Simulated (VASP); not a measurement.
Ga2Cu, 6 atoms in the cell. The typed cell holds 6 atoms: a = 2.860 Å, b = 2.860 Å, c = 11.750 Å, α = 85.35°, β = 86.51°, γ = 90.00°.  The cell isn't the ideal one: the crystal above the cut slid by 0.2500 a1 + 0.3333 a2.

- Program: VASP 6.6.1
- Task: single point
- Functional: PBE
- Potentials or basis: VASP PAW PBE potentials, release 64 (Ga_d, Cu)
- Cutoff: 520 eV
- k mesh: 6 × 6 × 2
- Occupations: gaussian, width 0.15 eV
- Spin: no spin polarisation
- Dipole correction: no
- Further INCAR settings: ALGO = Fast; EDIFF = 1e-06; NBANDS = 46

Potentials or basis: VASP PAW PBE potentials, release 64 (Ga_d, Cu).

Command:

```bash
$ cat potpaw_PBE.64/Ga_d/POTCAR potpaw_PBE.64/Cu/POTCAR > POTCAR
$ mpirun -np 1 vasp_std > vasp.out
```

Hardware: 1 thread of AMD EPYC 9R45 (Zen 5), with other jobs on the host.

Q: How long does it take, and how much memory?

A: Wall time 2.2 min on 1 thread of AMD EPYC 9R45 (Zen 5) (shared host), peak memory 0.27 GiB. Counts: scf iterations 17, k points 40.
